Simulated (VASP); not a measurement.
# CaMg3 (Pm-3m) in VASP: single point with PBEsol

Aim: the single point of CaMg3 with PBEsol.

Everything below comes from runs of VASP 6.6.1. Logs are shortened: lines on timing, memory, paths and dates and some standing lists are left out, and cuts for length are marked.

### 1 The cell of the first run

It takes space group Pm-3m (No. 221, cubic). The conventional cell has a = 4.754 Å, b = 4.754 Å, c = 4.754 Å, α = 90.00°, β = 90.00°, γ = 90.00°. Within 4.4 Å of Ca (site symmetry m-3m) lie 12 Mg at 3.36 Å. Mg (site symmetry 4/mmm) has 4 Ca at 3.36 Å and 8 Mg at 3.36 Å within 4.4 Å.

### 2 Single point, PBEsol

File INCAR:

```
ALGO = Normal
EDIFF = 1E-6
ENCUT = 600
GGA = PS
GGA_COMPAT = F
ISIF = 2
ISMEAR = -1
LASPH = T
LCHARG = F
LREAL = F
LWAVE = F
NBANDS = 16
NELM = 120
PREC = Accurate
SIGMA = 0.1
```

File KPOINTS:

```
k-points
0
Gamma
  10 10 10
```

File POSCAR:

```
CaMg3
1.0
    4.7539470000      0.0000000000      0.0000000000
    0.0000000000      4.7539470000      0.0000000000
    0.0000000000      0.0000000000      4.7539470000
Ca Mg
1 3
Direct
    0.0000000000      0.0000000000      0.0000000000
    0.5000000000      0.5000000000      0.0000000000
    0.0000000000      0.5000000000      0.5000000000
    0.5000000000      0.0000000000      0.5000000000
```

Potentials or basis: VASP PAW PBE potentials, release 64 (Ca_sv, Mg).

The run is started by

```
$ cat potpaw_PBE.64/Ca_sv/POTCAR potpaw_PBE.64/Mg/POTCAR > POTCAR
$ mpirun -np 1 vasp_std > vasp.out
```

OUTCAR:

```text
EDIFF = 1E-6
   ENCUT = 600
   GGA = PS
   ISIF = 2
   ISMEAR = -1
   LASPH = T
   LREAL = F
   NELM = 120
   PREC = Accurate

 ion  position               nearest neighbor table
   1  0.000  0.000  0.000-   2 3.36   3 3.36   4 3.36   3 3.36   4 3.36   2 3.36   3 3.36   3 3.36
                             2 3.36   4 3.36   4 3.36   2 3.36
   2  0.500  0.500  0.000-   1 3.36   3 3.36   4 3.36   3 3.36   4 3.36   1 3.36   4 3.36   4 3.36
                             1 3.36   3 3.36   3 3.36   1 3.36
   3  0.000  0.500  0.500-   1 3.36   2 3.36   4 3.36   1 3.36   2 3.36   1 3.36   4 3.36   1 3.36
                             2 3.36   4 3.36   2 3.36   4 3.36
   4  0.500  0.000  0.500-   1 3.36   2 3.36   3 3.36   1 3.36   2 3.36   2 3.36   3 3.36   2 3.36
                             1 3.36   3 3.36   1 3.36   3 3.36

  LATTYP: Found a simple cubic cell.
 ALAT       =     4.7539470000

  Lattice vectors:

 A1 = (   4.7539470000,   0.0000000000,   0.0000000000)
 A2 = (   0.0000000000,   4.7539470000,   0.0000000000)
 A3 = (   0.0000000000,   0.0000000000,   4.7539470000)

Analysis of symmetry for initial positions (statically):
=====================================================================
 Subroutine PRICEL returns:
 Original cell was already a primitive cell.

 Routine SETGRP: Setting up the symmetry group for a
 simple cubic supercell.

 Subroutine GETGRP returns: Found 48 space group operations
 (whereof 48 operations were pure point group operations)
 out of a pool of 48 trial point group operations.

The static configuration has the point symmetry O_h .

Analysis of symmetry for dynamics (positions and initial velocities):
=====================================================================
 Subroutine PRICEL returns:
 Original cell was already a primitive cell.

 Routine SETGRP: Setting up the symmetry group for a
 simple cubic supercell.

 Subroutine GETGRP returns: Found 48 space group operations
 (whereof 48 operations were pure point group operations)
 out of a pool of 48 trial point group operations.

The dynamic configuration has the point symmetry O_h .

 Subroutine INISYM returns: Found 48 space group operations
 (whereof 48 operations are pure point group operations),
 and found     1 'primitive' translations

----------------------------------------------------------------------------------------

                                     Primitive cell

  volume of cell :     107.4393

  direct lattice vectors                    reciprocal lattice vectors
     4.753947000  0.000000000  0.000000000     0.210351525  0.000000000  0.000000000
     0.000000000  4.753947000  0.000000000     0.000000000  0.210351525  0.000000000
     0.000000000  0.000000000  4.753947000     0.000000000  0.000000000  0.210351525

  length of vectors
     4.753947000  4.753947000  4.753947000     0.210351525  0.210351525  0.210351525

  position of ions in fractional coordinates (direct lattice)
     0.000000000  0.000000000  0.000000000
     0.500000000  0.500000000  0.000000000
     0.000000000  0.500000000  0.500000000
     0.500000000  0.000000000  0.500000000

  ion indices of the primitive-cell ions
   primitive index   ion index
                 1           1
                 2           2
                 3           3
                 4           4

----------------------------------------------------------------------------------------

 KPOINTS: k-points

Automatic generation of k-mesh.
 Grid dimensions read from file:
 generate k-points for:   10   10   10

 Generating k-lattice:

  Cartesian coordinates                     Fractional coordinates (reciprocal lattice)
     0.021035152  0.000000000  0.000000000     0.100000000  0.000000000  0.000000000
     0.000000000  0.021035152  0.000000000     0.000000000  0.100000000  0.000000000
     0.000000000  0.000000000  0.021035152     0.000000000  0.000000000  0.100000000

  Length of vectors
     0.021035152  0.021035152  0.021035152

  Shift w.r.t. Gamma in fractional coordinates (k-lattice)
     0.000000000  0.000000000  0.000000000

 Subroutine IBZKPT returns following result:
 ===========================================

 Found     56 irreducible k-points:

 Following reciprocal coordinates:
            Coordinates               Weight
  0.000000  0.000000  0.000000      1.000000
  0.100000  0.000000  0.000000      6.000000
  0.200000  0.000000  0.000000      6.000000
  0.300000  0.000000  0.000000      6.000000
  0.400000  0.000000  0.000000      6.000000
  0.500000  0.000000  0.000000      3.000000
[... 16 lines left out ...]
  0.200000  0.100000  0.100000     24.000000
  0.300000  0.100000  0.100000     24.000000
 [... further k-points ...]
   k-points           NKPTS =     56   k-points in BZ     NKDIM =     56   number of bands    NBANDS=     16
   number of dos      NEDOS =    301   number of ions     NIONS =      4
   total plane-waves  NPLWV =  64000
   dimension x,y,z NGX =    40 NGY =   40 NGZ =   40
   dimension x,y,z NGXF=    80 NGYF=   80 NGZF=   80
   ions per type =               1   3
   NGX,Y,Z   is equivalent  to a cutoff of  13.99, 13.99, 13.99 a.u.
   NGXF,Y,Z  is equivalent  to a cutoff of  27.98, 27.98, 27.98 a.u.
 SYSTEM =  unknown system
   PREC   = accura    normal or accurate (medium, high low for compatibility)
   ISTART =      0    job   : 0-new  1-cont  2-samecut
   ICHARG =      2    charge: 1-file 2-atom 10-const
   ISPIN  =      1    spin polarized calculation?
   LNONCOLLINEAR =      F non collinear calculations
   LSORBIT =      F    spin-orbit coupling
   LASPH  =      T    aspherical Exc in radial PAW
   ENCUT  =  600.0 eV  44.10 Ry    6.64 a.u.   9.49  9.49  9.49*2*pi/ulx,y,z
   NELM   =    120;   NELMIN=  2; NELMDL= -5     # of ELM steps
   EDIFF  = 0.1E-05   stopping-criterion for ELM
   LREAL  =      F    real-space projection
   EDIFFG = 0.1E-04   stopping-criterion for IOM
   NSW    =      0    number of steps for IOM
   IBRION =     -1    ionic relax: 0-MD 1-quasi-New 2-CG
   NFREE  =      0    steps in history (QN), initial steepest desc. (CG)
   ISIF   =      2    stress and relaxation
   ISYM   =      2    0-nonsym 1-usesym 2-fastsym
   POTIM  = 0.5000    time-step for ionic-motion
   TEBEG  =    0.0;   TEEND  =   0.0 temperature during run
   PSTRESS=    0.0 pullay stress
   NELECT =      16.0000    total number of electrons
   NUPDOWN=      -1.0000    fix difference up-down
   EMIN   =  10.00;   EMAX   =-10.00  energy-range for DOS
   EFERMI =   0.00;   METHOD = LEGACY
   ISMEAR =    -1;   SIGMA  =   0.10  broadening in eV -4-tet -1-fermi 0-gaus
   EFERMI_NEDOS =   21; number of points for ismear=-14 and -15
   IALGO  =     38    algorithm
   IMIX   =      4    mixing-type and parameters
     AMIX     =   0.40;   BMIX     =  1.00
     AMIX_MAG =   1.60;   BMIX_MAG =  1.00
  volume/ion in A,a.u.               =      26.86       181.26
  Fermi-wavevector in a.u.,A,eV,Ry     =   0.867748  1.639807 10.245014  0.752987
  Thomas-Fermi vector in A             =   1.986327
   LORBIT       =      0    0 simple, 1 ext, 2 COOP (PROOUT), +10 PAW based schemes
   GGA     = PS    functional components
   LHFCALC =     F    Hartree Fock is set to
   AEXX    =    0.0000 exact exchange contribution
   IVDW    =     0    specifies the selected vdW correction
   LEPSILON=     F    determine dielectric tensor
   LRPA    =     F    only Hartree local field effects (RPA)
 non-spin polarized calculation
  energy-cutoff  :      600.00
  volume of cell :      107.44
 maximum number of plane-waves:      3695
 NGX is ok and might be reduce to    40
   NGX = 19   NGY = 19   NGZ = 19

 number of electron      15.9999997 magnetization

 Free energy of the ion-electron system (eV)
  ---------------------------------------------------
  ext. energy  EPLUGINS =         0.00000000
  ---------------------------------------------------
  free energy    TOTEN  =        -7.48967051 eV

  energy without entropy =       -7.40515312  energy(sigma->0) =       -7.44741181

 E-fermi :   2.2810     XC(G=0):  -8.3954

 val. band max:        2.2805386000   @ k =   0.4000   0.4000   0.4000
 cond. band min:       2.2873470541   @ k =   0.3000   0.3000   0.1000
 fundamental gap:      0.0068084541
 Fermi energy:         2.2809608948

 k-point     1 :       0.0000    0.0000    0.0000
  band No.  band energies     occupation
      1     -38.7392      2.00000
      2     -19.8532      2.00000
      3     -19.8532      2.00000
      4     -19.8532      2.00000
      5      -3.6297      2.00000
      6       1.9706      1.91409
[... 8 lines left out ...]
     15       7.8361      0.00000
     16       7.8361      0.00000

 k-point     2 :       0.1000    0.0000    0.0000
  band No.  band energies     occupation
      1     -38.7392      2.00000
      2     -19.8543      2.00000
      3     -19.8531      2.00000
      4     -19.8531      2.00000
      5      -3.5598      2.00000
      6       1.3848      1.99974
[... 8 lines left out ...]
     15       7.2116      0.00000
     16       7.9268      0.00000

 k-point     3 :       0.2000    0.0000    0.0000
  band No.  band energies     occupation
      1     -38.7391      2.00000
      2     -19.8573      2.00000
      3     -19.8528      2.00000
      4     -19.8528      2.00000
      5      -3.3515      2.00000
      6       0.4925      2.00000
[... 8 lines left out ...]
     15       6.4093      0.00000
     16       8.1351      0.00000

 k-point     4 :       0.3000    0.0000    0.0000
  band No.  band energies     occupation
      1     -38.7390      2.00000
      2     -19.8611      2.00000
      3     -19.8526      2.00000
      4     -19.8526      2.00000
      5      -3.0092      2.00000
      6      -0.3880      2.00000
[... 8 lines left out ...]
     15       5.9873      0.00000
     16       7.7163      0.00000
[... 324 lines left out ...]
 k-point    22 :       0.1000    0.1000    0.1000
  band No.  band energies     occupation
      1     -38.7391      2.00000
      2     -19.8542      2.00000
      3     -19.8541      2.00000
      4     -19.8541      2.00000
      5      -3.4208      2.00000
      6       1.3824      1.99975
[... 8 lines left out ...]
     15       7.2808      0.00000
     16       7.2808      0.00000

 k-point    23 :       0.2000    0.1000    0.1000
  band No.  band energies     occupation
      1     -38.7390      2.00000
      2     -19.8571      2.00000
      3     -19.8539      2.00000
      4     -19.8538      2.00000
      5      -3.2142      2.00000
      6       0.5985      2.00000
[... 8 lines left out ...]
     15       6.7027      0.00000
     16       7.4107      0.00000

 k-point    24 :       0.3000    0.1000    0.1000
  band No.  band energies     occupation
      1     -38.7389      2.00000
      2     -19.8609      2.00000
      3     -19.8537      2.00000
      4     -19.8536      2.00000
      5      -2.8748      2.00000
      6      -0.2679      2.00000
[... 8 lines left out ...]
     15       6.1532      0.00000
     16       7.2084      0.00000

 [... further k-points ...]
[... 5 lines left out ...]
  --------------------------------------------------------------------------------------
  -------------------------------------------------------------------------------------
  Total       -0.2811520     -0.2811520     -0.2811520      0.0000000     -0.0000000      0.0000000
  in kB       -4.1926520     -4.1926520     -4.1926520      0.0000000     -0.0000000      0.0000000
  external PRESSURE =      -4.1926520 kB  Pullay stress =       0.0000000 kB

 VOLUME and BASIS-vectors are now :
 -----------------------------------------------------------------------------
  energy-cutoff  :      600.00
  volume of cell :      107.44
      direct lattice vectors                 reciprocal lattice vectors
     4.753947000  0.000000000  0.000000000     0.210351525  0.000000000  0.000000000
     0.000000000  4.753947000  0.000000000     0.000000000  0.210351525  0.000000000
     0.000000000  0.000000000  4.753947000     0.000000000  0.000000000  0.210351525

 POSITION                                       TOTAL-FORCE (eV/Angst)
 -----------------------------------------------------------------------------------
      0.00000      0.00000      0.00000         0.000000      0.000000      0.000000
      2.37697      2.37697      0.00000         0.000000      0.000000      0.000000
      0.00000      2.37697      2.37697         0.000000      0.000000      0.000000
      2.37697      0.00000      2.37697         0.000000      0.000000      0.000000
 -----------------------------------------------------------------------------------
    total drift:                               -0.000000     -0.000000      0.000000

  FREE ENERGIE OF THE ION-ELECTRON SYSTEM (eV)
  ---------------------------------------------------
  free  energy   TOTEN  =        -7.4896705065 eV

  energy  without entropy=       -7.4051531158  energy(sigma->0) =       -7.44741181
```

Run time: 2.3 min. Hardware: 1 thread of AMD EPYC 7R43 (Zen 3), shared host; peak memory 0.27 GiB.

Results:

* Free energy: -7.4897 eV
* Pressure: -0.4 GPa
* Band gap on the k mesh: zero (bands 8 and 9 overlap by 1.40 eV)

Caveat: the PAW data sets were made with another functional, which shifts forces and pressure a little.
